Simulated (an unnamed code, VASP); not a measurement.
# BAs: VASP beside the unnamed code, part 2 of 2

Aim: how closely do two programs agree when they are given the same cell, functional and k mesh? The cell is taken from a series of runs on this material, whose earlier steps may have relaxed, scaled, displaced or heated it; both programs get it as it stands.

VASP 6.6.1 and the unnamed code.

So far: The structure; VASP: zone-centre phonons, PBE.

## 3. The unnamed code: zone-centre phonons, PBE

Level of this step: the unnamed code beside VASP: Kohn-Sham DFT, plane waves, PBE (unnamed code).

The unnamed code runs on its PAW soft_1 files.

The same cell, functional and mesh now go to the unnamed code, which takes its cutoff from its data sets.

Contents of input.yaml:

```yaml
crystal:
  lattice:
    - [0.0, 2.4200296552, 2.3325240911]
    - [2.4200296552, 0.0, 2.3325240911]
    - [2.4200296552, 2.4200296552, 0.0]
  atoms:
    - { symbol: B, position: [0.0, 0.0, 0.0] }
    - { symbol: As, position: [0.75, 0.75, 0.75] }
kpoints:
  mp_grid: { grid: [12, 12, 12] }
hamiltonian:
  xc: pbe
  pseudopotentials: { kind: paw, paw: { folder: soft_1 } }
scf:
  occupations: { method: fixed }
output:
  eigenvalues: true
phonons:
  method: dfpt
  dielectric: true
  rigid_motions: translations
```

Run with:

```sh
dft run input.yaml --threads 4 --pin off --max-ram 10240MiB --backend cpu --events-out ev --progress --plain --runs-dir out
```

Numbers of over 12 decimals in the logs are rounded to 6 here.

Output:

```text
Engine: dft, aarch64-unknown-linux-gnu
Pseudopotentials: kind: paw
Pseudopotential: B, paw, valence charge 3, recommended cutoff 420 eV (normal), soft_1/B.paw
Pseudopotential: As, paw, valence charge 15, recommended cutoff 420 eV (normal), soft_1/As.paw
Functional definition: PBE
  parameter kappa = 0.804
  parameter beta = 0.066725
  exchange = pbe_x(kappa = kappa, mu = beta*pi^2/3)
  correlation = pbe_c(beta = beta)
Crystal: 2 atoms, lattice volume = 27.321 Å³
Basis set: ecut = 420 eV, 535 PW (Γ), exchange–correlation on 48×48×48 points (8 copies of the dense FFT grid, shifted against one another)
Bands: 13, of which v1, the nominal top of the filled ones, is band 9 counted from 1 (8 counted from 0)
Symmetry: 8 space group operations
k-points: 868 of 1728 (irreducible under 1 space group operation, time reversal used)
Non-local potential: B, projectors of the file, l = 0: 2, l = 1: 2, l = 2: 1
Non-local potential: As, projectors of the file, l = 0: 2, l = 1: 2, l = 2: 3, l = 3: 1
PAW form: soft (Blöchl's): semilocal exchange-correlation on the pseudo side does not see the compensation charge
PAW one-centre angular grid: B, 110 points (default); XC on 64 Gauss nodes
PAW one-centre angular grid: As, 590 points (default); XC on 64 Gauss nodes
Initial density: superposition of atomic densities (chi_scale 0.1, normalization cell, long waves kept (reshape's long-wave potential 0.00 eV rms))
Initial wavefunctions: pseudopotential atomic-orbital guess
Functional: x = pbe(κ = 0.804, μ = 0.219515), c = pbe(β = 0.066725)
SCF iter   1: F=—  HF=-5012.723715 eV  |F-HF|=—  |Δ(HF+E_count)|=         —  Δρ=7.76e-2  dr2=2.14e0  ethr=3.10e-3  ⟨swp⟩=4.3  Hψ=57416  notcnv=0  defer=1062
preconditioner: auto → none  [insulator: Δε(μ)=1.206 eV  Ē_g=12.413 eV  n_scr=8 (ndim 8)  ℏωp=20.1 eV  f_vac=0.000  ε∞_Penn≈3.6]
SCF iter   2: F=—  HF=-5012.124383 eV  |F-HF|=—  |Δ(HF+E_count)|=   5.99e-1  Δρ=2.57e-2  dr2=1.57e-1  ethr=3.10e-3  ⟨swp⟩=2.5  Hψ=24590  notcnv=0  defer=1358
SCF iter   3: F=—  HF=-5012.093728 eV  |F-HF|=—  |Δ(HF+E_count)|=   3.07e-2  Δρ=1.12e-2  dr2=2.30e-2  ethr=8.70e-4  ⟨swp⟩=2.5  Hψ=17915  notcnv=0  defer=1676
SCF iter   4: F=—  HF=-5012.093571 eV  |F-HF|=—  |Δ(HF+E_count)|=   1.57e-4  Δρ=4.50e-3  dr2=4.33e-3  ethr=1.28e-4  ⟨swp⟩=2.9  Hψ=18455  notcnv=0  defer=1724
SCF iter   5: F=—  HF=-5012.092818 eV  |F-HF|=—  |Δ(HF+E_count)|=   7.53e-4  Δρ=9.87e-4  dr2=1.94e-4  ethr=2.40e-5  ⟨swp⟩=3.0  Hψ=20832  notcnv=0  defer=1734
SCF iter   6: F=—  HF=-5012.092835 eV  |F-HF|=—  |Δ(HF+E_count)|=   1.67e-5  Δρ=1.20e-4  dr2=2.67e-6  ethr=1.08e-6  ⟨swp⟩=3.0  Hψ=20750  notcnv=0  defer=1732
SCF iter   7: F=—  HF=-5012.092837 eV  |F-HF|=—  |Δ(HF+E_count)|=   2.33e-6  Δρ=7.65e-6  dr2=1.16e-8  ethr=1.48e-8  ⟨swp⟩=2.0  Hψ=14766  notcnv=0  defer=4
SCF iter   8: F=—  HF=-5012.092837 eV  |F-HF|=—  |Δ(HF+E_count)|=   6.81e-8  Δρ=5.13e-7  dr2=6.29e-11  ethr=1.00e-12  ⟨swp⟩=5.7  Hψ=70081  notcnv=0
SCF iter   9: F=-5012.092837 eV  HF=-5012.092837 eV  |F-HF|=0.00e0  |Δ(HF+E_count)|=  2.91e-11  Δρ=6.45e-8  dr2=9.58e-13  ethr=1.00e-12  ⟨swp⟩=6.0  Hψ=48286  notcnv=0
SCF 1 converged in 9 iterations: F = -5012.092837 eV  dr2 = 9.58e-13
  greatest PAW one-centre occupation: 0.999 electrons in one spin orbital (limit 2), on the As atom at site 1 (counted from 0), in its partial waves of l = 2
NSCF: frozen V_eff on 26 k-points
DFPT response loops at Γ: preconditioner auto → none (the input reference at scf.mixing.eps_inf says where Resta's filter doesn't serve); β = 0.50; Broyden in place of MSR1
── the response to a field inside a basis, on 12×12×12 k-points: an SCF that follows is theirs, and a resumed run solves both again ──
Bands: 10, of which v1, the nominal top of the filled ones, is band 9 counted from 1 (8 counted from 0)
k-points: 468 of 1728 (irreducible under 2 space group operations, time reversal used)
Initial density: handed on by an earlier stage of this run
Initial wavefunctions: pseudopotential atomic-orbital guess (no wavefunctions were taken with the density)
Eigensolver: Dense (468 Hₖ)
SCF iter   1: F=—  HF=-5012.092497 eV  |F-HF|=—  |Δ(HF+E_count)|=         —  Δρ=1.19e-4  dr2=9.02e-7  ethr=1.00e-1
preconditioner: auto → none  [insulator: Δε(μ)=0.855 eV  Ē_g=9.661 eV  n_scr=8 (ndim 8)  ℏωp=20.1 eV  f_vac=0.001  ε∞_Penn≈5.3]
SCF iter   2: F=—  HF=-5012.092498 eV  |F-HF|=—  |Δ(HF+E_count)|=   1.17e-6  Δρ=6.43e-5  dr2=2.98e-7  ethr=5.01e-9
SCF iter   3: F=-5012.092499 eV  HF=-5012.092499 eV  |F-HF|=2.06e-8  |Δ(HF+E_count)|=   4.89e-7  Δρ=1.24e-5  dr2=2.51e-8  ethr=1.66e-9
SCF 1 converged in 3 iterations: F = -5012.092499 eV  dr2 = 2.51e-8
DFPT response loops at Γ: mixed as the last ones told, above
SCF converged after 9 iterations
Free energy (F): -5012.092837 eV
Harris-Foulkes:  -5012.092837 eV  (|F-HF|=0.00e0)
Internal energy: -5012.092837 eV  (E = F + TS)
E sigma→0 (E₀):  -5012.092837 eV
Fermi energy:    10.890295 eV
--- Per-component energies (eV) ---
  E_band       = -218.609319
  E_kinetic    = 146.782739
  E_local      = -1956.535936  (includes V_loc(G=0)·N_el)
  E_nonlocal   = -384.203915
  E_hartree    = 1102.079786
  E_xc         = -103.323968
  E_vxc        = -112.603093  (∫ρ·V_xc dr)
  E_paw        = -2092.427148  (= ΣΔE_a)
  E_vpaw       = -116.208659  (= ΣTr[D̂ρ^β])
  E_aug_tail   = -0.000000  (compensation charges beyond the density's cutoff)
  E_ewald      = -1724.464395
  E_smearing   = -0.000000  (= −TS)
  E_closure    = -0.000000  (closes the sum)
  Σ components = -5012.092837   (vs F -5012.092837, Δ=0.00e0)
--- Band table (eV; the first three rows and the last of 868) ---
  k-point 0: bands = [... 5 lower, -4.7152, 10.5481, 10.5481, 10.8903, 13.7872, 14.0271, 14.0271, 15.2841]
  k-point 1: bands = [... 5 lower, -4.6013, 9.6078, 10.3242, 10.5832, 13.9738, 14.2678, 14.3052, 15.9235]
  k-point 2: bands = [... 5 lower, -4.2634, 7.7093, 9.8441, 10.1273, 13.9028, 14.8217, 14.8688, 17.2808]
  k-point 867: bands = [... 5 lower, -1.8542, 1.9050, 8.6366, 9.0579, 13.2643, 15.3017, 15.6803, 19.5562]
--- Phonons (Γ-DFPT): 4 representative perturbations + reference, on 868 of 1728 k-points (Σ response iterations 13) ---
  k mesh reduced under 1 symmetry operation, with k and −k counted as one. Each operation leaves every solved perturbation unchanged. A smaller set is not considered because the run solves the response to a homogeneous field
  ASR residual: 4.160e-5 → 0.000e0 eV/Å²; symmetrization residual: 1.923e-6 eV/Å²
  ASR residual per site (eV/Å²): 4.16e-5 6.10e-6
  Γ frequencies (cm⁻¹): 0.00 0.00 0.00 687.38 687.38 689.52
  ε∞ (high-frequency dielectric tensor):
       10.029297     0.000000     0.000000
        0.000000    10.029297     0.000000
        0.000000     0.000000     9.406900
  ε⁰ (static dielectric tensor: ions relaxed, cell fixed):
       10.118906    -0.000000     0.000000
       -0.000000    10.118906     0.000000
        0.000000     0.000000     9.516757
  ε⁰ − ε∞ (ionic part):
        0.089609    -0.000000    -0.000000
       -0.000000     0.089609     0.000000
       -0.000000     0.000000     0.109857
  softest optical mode at Γ: 687.38 cm⁻¹; the repairs (sum rule, projections) moved no ω² at Γ by more than (1.16 cm⁻¹)²
  Born effective charges Z* (e; rows j = field, columns β = displacement):
    site 0:
        -0.47126    0.00000    0.00000
        -0.00000   -0.47126   -0.00000
        -0.00000   -0.00000   -0.52342
    site 1:
         0.47126   -0.00000   -0.00000
         0.00000    0.47126    0.00000
         0.00000    0.00000    0.52342
  Z* charge neutrality: 2.927e-4 e pre-enforcement
  solved inside a basis spanned on kpoints, on 12×12×12 k-points, its susceptibility summed on 16×16×16: ε∞ is read to err by 2.8e-2, Z* by 1.6e-2 e (field_mesh: kpoints solves on kpoints); Z* is corrected for what the basis lacks
  optical modes at Γ without the LO–TO term, one row a degenerate level:
      ω (cm⁻¹)  modes    IR ((D/Å)²/amu)
        687.38      2             1.0847
        689.52      1             0.6691
  optical modes at Γ + LO–TO along q̂ = [1.0000, 0.0000, 0.0000]:
      ω (cm⁻¹)  modes    IR ((D/Å)²/amu)
        687.38      1             0.5424
        689.52      1             0.6691
        690.45      1             0.5424
  optical modes at Γ + LO–TO along q̂ = [0.0000, 1.0000, 0.0000]:
      ω (cm⁻¹)  modes    IR ((D/Å)²/amu)
        687.38      1             0.5424
        689.52      1             0.6691
        690.45      1             0.5424
  optical modes at Γ + LO–TO along q̂ = [0.0000, 0.0000, 1.0000]:
      ω (cm⁻¹)  modes    IR ((D/Å)²/amu)
        687.38      2             1.0847
        693.54      1             0.6691
```

Wall time 66 s (4 threads of Arm Neoverse V2, shared host); peak memory 1.4 GiB.

Reading the cycles: dr2 is the Hartree energy of the density residual (eV), the measure of convergence; HF is the Harris–Foulkes estimate of the energy, which meets the free energy F at convergence.

## 4. Comparison

Known differences besides the potentials themselves: fixed occupations in the unnamed code, narrow Gaussian smearing in VASP; VASP's response is taken on the typed mesh, the unnamed code refines its own for the field response alone; the data sets hold 18 valence electrons in the unnamed code (on its PAW soft_1 files) and 8 in VASP; the cutoff is 420 eV in the unnamed code and 500 eV in VASP. Total energies have different zeros and are not compared.

Compared:

```
                                     quantity  unnamed  VASP  difference
                                        ε∞ xx   10.03  10.05     -0.17 %
                                        ε∞ yy   10.03  10.05     -0.17 %
                                        ε∞ zz    9.41   9.43     -0.21 %
 Born charge of B1 (mean of the diagonal) (e)   -0.49  -0.52       +0.03
Born charge of As2 (mean of the diagonal) (e)    0.49   0.52       -0.03
                   optical mode 1 to 2 (cm⁻¹)   687.4  692.3     -0.72 %
                        optical mode 3 (cm⁻¹)   689.5  694.0     -0.65 %
```

Modes are paired by rising frequency, not by their patterns, so a pair may set unlike modes beside each other; they are those without the splitting of longitudinal modes.

## 5. Outcome

* r.m.s. difference of the optical zone-centre modes, each program's sorted by frequency (zone-centre phonons, PBE): 4.8 cm⁻¹
* difference in optical mode 1 to 2 (zone-centre phonons, PBE): -0.7 %

What this shows: The r.m.s. difference of the optical zone-centre modes, each program's sorted by frequency is 4.8 cm⁻¹ (zone-centre phonons, PBE). The data sets hold unlike numbers of valence electrons (18 in the unnamed code and 8 in VASP), so part of the differences may come from the potentials. Among the rows given in per cent, the largest difference of the zone-centre phonons, PBE pair is in optical mode 1 to 2, -0.7 %. How closely two codes agree says nothing of how well the functional describes the real material.

[Lines on the potential files, build, host, timing and source positions are cut from VASP's logs without a mark.]

[Logs are printed without paths, hosts, clocks, repeated set-up lines and the standing remarks that a program may print on its own settings, such as how far it seeks lower states.]

[Hosts, paths, dates, database ids (printed as entryN), source tags and the programs' standing remarks are cut or masked in the printed files.]

[VASP runs that did not converge can be left out without a line of their own.]
